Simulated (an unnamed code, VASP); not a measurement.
## Cross-check of InSe between VASP and the unnamed code

Aim: how closely do two programs agree when they are given the same cell, functional and k mesh?

Main program and level: unnamed code; plane waves, with VASP 6.6.1 beside it; relaxation of cell and atoms at PBEsol.

**1. The structure**

Symmetry: R3m, No. 160, trigonal system. Conventional cell: a = 4.000 Å, b = 4.000 Å, c = 24.950 Å, α = 90.00°, β = 90.00°, γ = 120.00°. Nearest to In lie 3 Se at 2.64 Å and 1 In at 2.80 Å. Nearest to Se lie 3 In at 2.64 Å. Nearest to Se lie 3 In at 2.64 Å. Farther neighbours and most contacts between anions are not listed.

**2. VASP: relaxation of cell and atoms, PBEsol**

The relaxed volume is the usual yardstick between codes: its relative difference is about their pressure difference at one cell divided by the bulk modulus.

Lines of VASP's logs that name or quote its potential files are left out.

The input, INCAR:

```
SYSTEM = InSe
PREC = Accurate
ENCUT = 450
EDIFF = 1E-07
NELM = 100
ISMEAR = 0
SIGMA = 0.03
LREAL = .FALSE.
ALGO = Normal
GGA = PS
NBANDS = 25
LORBIT = 11
LWAVE = .FALSE.
LCHARG = .FALSE.
KPAR = 8
IBRION = 2
NSW = 50
ISIF = 3
EDIFFG = -0.002
```

The input, POSCAR:

```
InSe
1.0
    2.0000000000      1.1547005384      8.3166666667
   -2.0000000000      1.1547005384      8.3166666667
    0.0000000000     -2.3094010768      8.3166666667
In Se
2 2
Direct
    0.8878000000      0.8878000000      0.8878000000
    0.0000000000      0.0000000000      0.0000000000
    0.1700000000      0.1700000000      0.1700000000
    0.3845000000      0.3845000000      0.3845000000
```

The input, KPOINTS:

```
Automatic mesh
0
Gamma
10 10 10
0 0 0
```

The projector-augmented-wave data sets are In_d and Se (PBE family, release 64).

Started as:

```console
mpirun -np 8 vasp_std
```

Numbers of over 12 decimals in the logs are rounded to 6 here.

What it wrote:

```text
[banner, memory and clock lines left out]
running    8 mpi-ranks, on    1 nodes
 distrk:  each k-point on    1 cores,    8 groups
 distr:  one band on    1 cores,    1 groups

 POSCAR found type information on POSCAR InSe
 POSCAR found :  2 types and       4 ions
|                                                                             |
|           W    W    AA    RRRRR   N    N  II  N    N   GGGG   !!!           |
|           W    W   A  A   R    R  NN   N  II  NN   N  G    G  !!!           |
|           W    W  A    A  R    R  N N  N  II  N N  N  G       !!!           |
|           W WW W  AAAAAA  RRRRR   N  N N  II  N  N N  G  GGG   !            |
|           WW  WW  A    A  R   R   N   NN  II  N   NN  G    G                |
|           W    W  A    A  R    R  N    N  II  N    N   GGGG   !!!           |
|                                                                             |
|     For optimal performance we recommend to set                             |
|       NCORE = 2 up to number-of-cores-per-socket                            |
|     NCORE specifies how many cores store one orbital (NPAR=cpu/NCORE).      |
|     This setting can greatly improve the performance of VASP for DFT.       |
|     The default, NCORE=1 might be grossly inefficient on modern             |
|     multi-core architectures or massively parallel machines. Do your        |
|     Unfortunately you need to use the default for GW and RPA                |
|     calculations (for HF NCORE is supported but not extensively tested      |
|     yet).                                                                   |
|                                                                             |

|                                                                             |
|               ----> ADVICE to this user running VASP <----                  |
|                                                                             |
|     You enforced a specific xc type in the INCAR file but a different       |
|     [... a line on the potential file left out ...]
|     I HOPE YOU KNOW WHAT YOU ARE DOING!                                     |
|                                                                             |

 LDA part: xc-table for (Slater+PW92), standard interpolation
 POSCAR, INCAR and KPOINTS ok, starting setup
 FFT: planning ... GRIDC
 FFT: planning ... GRID_SOFT
 FFT: planning ... GRID
 WAVECAR not read
 entering main loop
       N       E                     dE             d eps       ncg     rms          rms(c)
DAV:   1     0.316285627297E+03    0.31629E+03   -0.16065E+04  5800   0.151E+03
DAV:   2     0.190696764395E+02   -0.29722E+03   -0.29080E+03  5959   0.377E+02
DAV:   3    -0.146890731214E+02   -0.33759E+02   -0.33144E+02  7503   0.142E+02
DAV:   4    -0.159944013421E+02   -0.13053E+01   -0.13027E+01  6745   0.304E+01
DAV:   5    -0.160545466644E+02   -0.60145E-01   -0.60137E-01  9377   0.593E+00    0.652E+00
DAV:   6    -0.156248881760E+02    0.42966E+00   -0.93347E-01  7902   0.168E+01    0.394E+00
DAV:   7    -0.155941295989E+02    0.30759E-01   -0.34026E-01  8153   0.469E+00    0.111E+00
DAV:   8    -0.155905759946E+02    0.35536E-02   -0.30408E-02  8751   0.201E+00    0.559E-01
DAV:   9    -0.155906173561E+02   -0.41362E-04   -0.47193E-03  7073   0.496E-01    0.141E-01
DAV:  10    -0.155906319999E+02   -0.14644E-04   -0.31289E-04  8163   0.139E-01    0.700E-02
DAV:  11    -0.155906873978E+02   -0.55398E-04   -0.11707E-04  7024   0.106E-01    0.197E-02
DAV:  12    -0.155906832641E+02    0.41338E-05   -0.15101E-05  9126   0.495E-02    0.128E-02
DAV:  13    -0.155906852173E+02   -0.19532E-05   -0.36761E-06  7351   0.116E-02    0.646E-03
DAV:  14    -0.155906855471E+02   -0.32982E-06   -0.10117E-06  6564   0.125E-02    0.153E-03
DAV:  15    -0.155906855752E+02   -0.28100E-07   -0.69875E-08  4943   0.236E-03
   1 F= -.15590686E+02 E0= -.15590686E+02  d E =-.155907E+02
[... from here on, the cycles between the ionic steps are left out ...]
  10 F= -.15594597E+02 E0= -.15594597E+02  d E =-.296265E-03
  11 F= -.15594975E+02 E0= -.15594975E+02  d E =-.674754E-03
  12 F= -.15595174E+02 E0= -.15595174E+02  d E =-.198066E-03
  13 F= -.15595238E+02 E0= -.15595238E+02  d E =-.262602E-03
  14 F= -.15595238E+02 E0= -.15595238E+02  d E =-.262571E-03
  15 F= -.15595241E+02 E0= -.15595241E+02  d E =-.260990E-05
  16 F= -.15595242E+02 E0= -.15595242E+02  d E =-.425549E-05
  17 F= -.15595242E+02 E0= -.15595242E+02  d E =-.435973E-05
  18 F= -.15595244E+02 E0= -.15595244E+02  d E =-.188269E-05
  19 F= -.15595245E+02 E0= -.15595245E+02  d E =-.257491E-05
 curvature:  -1.58 expect dE=-0.366E-05 dE for cont linesearch -0.118E-08
 trial: gam= 0.66954 g(F)=  0.894E-06 g(S)=  0.143E-05 ort =-0.694E-07 (trialstep = 0.956E+00)
 search vector abs. value=  0.511E-05
 bond charge predicted
       N       E                     dE             d eps       ncg     rms          rms(c)
DAV:   1    -0.155952474205E+02   -0.23735E-05   -0.25090E-04  6967   0.131E-01    0.119E-02
DAV:   2    -0.155952464743E+02    0.94613E-06   -0.15996E-05  8674   0.389E-02    0.442E-03
DAV:   3    -0.155952461424E+02    0.33195E-06   -0.87831E-07  7652   0.989E-03    0.232E-03
DAV:   4    -0.155952461860E+02   -0.43607E-07   -0.17012E-07  4345   0.491E-03
  20 F= -.15595246E+02 E0= -.15595246E+02  d E =-.121225E-05
 trial-energy change:   -0.000001  1 .order   -0.000001   -0.000002   -0.000000
 step:   1.0938(harm=  1.0938)  dis= 0.00034  next Energy=   -15.595246 (dE=-0.124E-05)
 reached required accuracy - stopping structural energy minimisation
```

Parts of OUTCAR (step 2):

```text
ion  position               nearest neighbor table
   1  0.888  0.888  0.888-   3 2.64   3 2.64   3 2.64   2 2.80
   2  0.000  0.000  0.000-   4 2.64   4 2.64   4 2.64   1 2.80
   3  0.170  0.170  0.170-   1 2.64   1 2.64   1 2.64
   4  0.385  0.385  0.385-   2 2.64   2 2.64   2 2.64

  LATTYP: Found a trigonal (rhomboedric) cell.
 ALAT       =     8.6313543421
 COS(alpha) =     0.8926178500

 Subroutine GETGRP returns: Found  6 space group operations
 (whereof  6 operations were pure point group operations)

The static configuration has the point symmetry C_3v.

 Found    116 irreducible k-points:

   k-points           NKPTS =    116   k-points in BZ     NKDIM =    116   number of bands    NBANDS=     25

   dimension x,y,z NGX =    60 NGY =   60 NGZ =   60
   dimension x,y,z NGXF=   120 NGYF=  120 NGZF=  120

   ENCUT  =  450.0 eV  33.07 Ry    5.75 a.u.  14.93 14.93 14.93*2*pi/ulx,y,z

   NELECT =      38.0000    total number of electrons

 k-points in reciprocal lattice and weights: Automatic mesh
   0.00000000  0.00000000  0.00000000       0.001
   0.10000000  0.00000000  0.00000000       0.006
   0.20000000  0.00000000  0.00000000       0.006
   0.30000000  0.00000000  0.00000000       0.006
   0.40000000  0.00000000  0.00000000       0.006
   0.50000000  0.00000000  0.00000000       0.003
   0.10000000  0.10000000  0.00000000       0.006
   0.20000000  0.10000000 -0.00000000       0.012
   0.30000000  0.10000000  0.00000000       0.012
[...]
-0.40000000  0.50000000  0.40000000       0.006
   0.50000000  0.50000000  0.50000000       0.001

 average (electrostatic) potential at core
       1 -97.0589       2 -97.0588       3 -54.0813       4 -54.0804

 E-fermi :   4.0450

 k-point     1 :       0.0000    0.0000    0.0000
  band No.  band energies     occupation
    ...
     15       2.3796      2.00000
     16       2.6433      2.00000
     17       2.6433      2.00000
     18       2.7288      2.00000
     19       2.7288      2.00000
     20       5.5504      0.00000
     21       5.9230      0.00000
     22       8.2225      0.00000
     23       8.2225      0.00000
     24       9.1463      0.00000
    ...

 k-point     2 :       0.1000    0.0000    0.0000
  band No.  band energies     occupation
    ...
     15       1.8640      2.00000
     16       2.3635      2.00000
     17       2.5113      2.00000
     18       2.6212      2.00000
     19       2.7727      2.00000
     20       5.8152      0.00000
     21       6.4468      0.00000
     22       7.6703      0.00000
     23       8.3241      0.00000
     24       8.8972      0.00000
    ...

 k-point     3 :       0.2000    0.0000    0.0000
  band No.  band energies     occupation
    ...
     15       0.8752      2.00000
     16       2.0045      2.00000
     17       2.2154      2.00000
     18       2.3447      2.00000
     19       2.8951      2.00000
     20       6.0379      0.00000
     21       6.3265      0.00000
     22       7.7750      0.00000
     23       8.2319      0.00000
     24       8.5133      0.00000
    ...

  Total        0.0004272      0.0004272      0.0008927      0.0000000     -0.0000000      0.0000000
  in kB        0.0058312      0.0058312      0.0121850      0.0000000     -0.0000000      0.0000000
  external PRESSURE =       0.0079492 kB  Pullay stress =       0.0000000 kB

  energy-cutoff  :      450.00
  volume of cell :      117.38
      direct lattice vectors                 reciprocal lattice vectors
     2.005447883  1.157845875  8.425436721     0.249320865  0.143945468  0.039562737
    -2.005447883  1.157845875  8.425436721    -0.249320865  0.143945468  0.039562737
    -0.000000000 -2.315691750  8.425436721     0.000000000 -0.287890936  0.039562737

 POSITION                                       TOTAL-FORCE (eV/Angst)
 -----------------------------------------------------------------------------------
     -0.00000      0.00000     22.46981        -0.000000      0.000000      0.001197
     -0.00000      0.00000     25.24691        -0.000000     -0.000000      0.000409
     -0.00000      0.00000      4.34028         0.000000     -0.000000     -0.000416
     -0.00000      0.00000      9.67533         0.000000      0.000000     -0.001191
 -----------------------------------------------------------------------------------
    total drift:                                0.000000      0.000000      0.000158

  FREE ENERGIE OF THE ION-ELECTRON SYSTEM (eV)
  ---------------------------------------------------
  free  energy   TOTEN  =       -15.5952461860 eV

  energy  without entropy=      -15.5952461860  energy(sigma->0) =      -15.59524619

 reached required accuracy - stopping structural energy minimisation

 total charge
# of ion       s       p       d       tot
------------------------------------------
    1        0.859   0.675   9.885  11.418
    2        0.859   0.674   9.885  11.417
    3        1.475   2.322   0.023   3.820
    4        1.475   2.321   0.023   3.820
--------------------------------------------------
tot          4.667   5.992  19.815  30.475

[... 3 further parts left out ...]
```

The run keeps the 6 symmetry operations of its start, so it cannot find a distortion of lower symmetry.

[end of part 1 of 2]

[Lines on the potential files, build, host, timing and source positions are cut from VASP's logs without a mark.]

[Logs are printed without paths, hosts, clocks, repeated set-up lines and the standing remarks that a program may print on its own settings, such as how far it seeks lower states.]

[Hosts, paths, dates, database ids (printed as entryN), source tags and the programs' standing remarks are cut or masked in the printed files.]
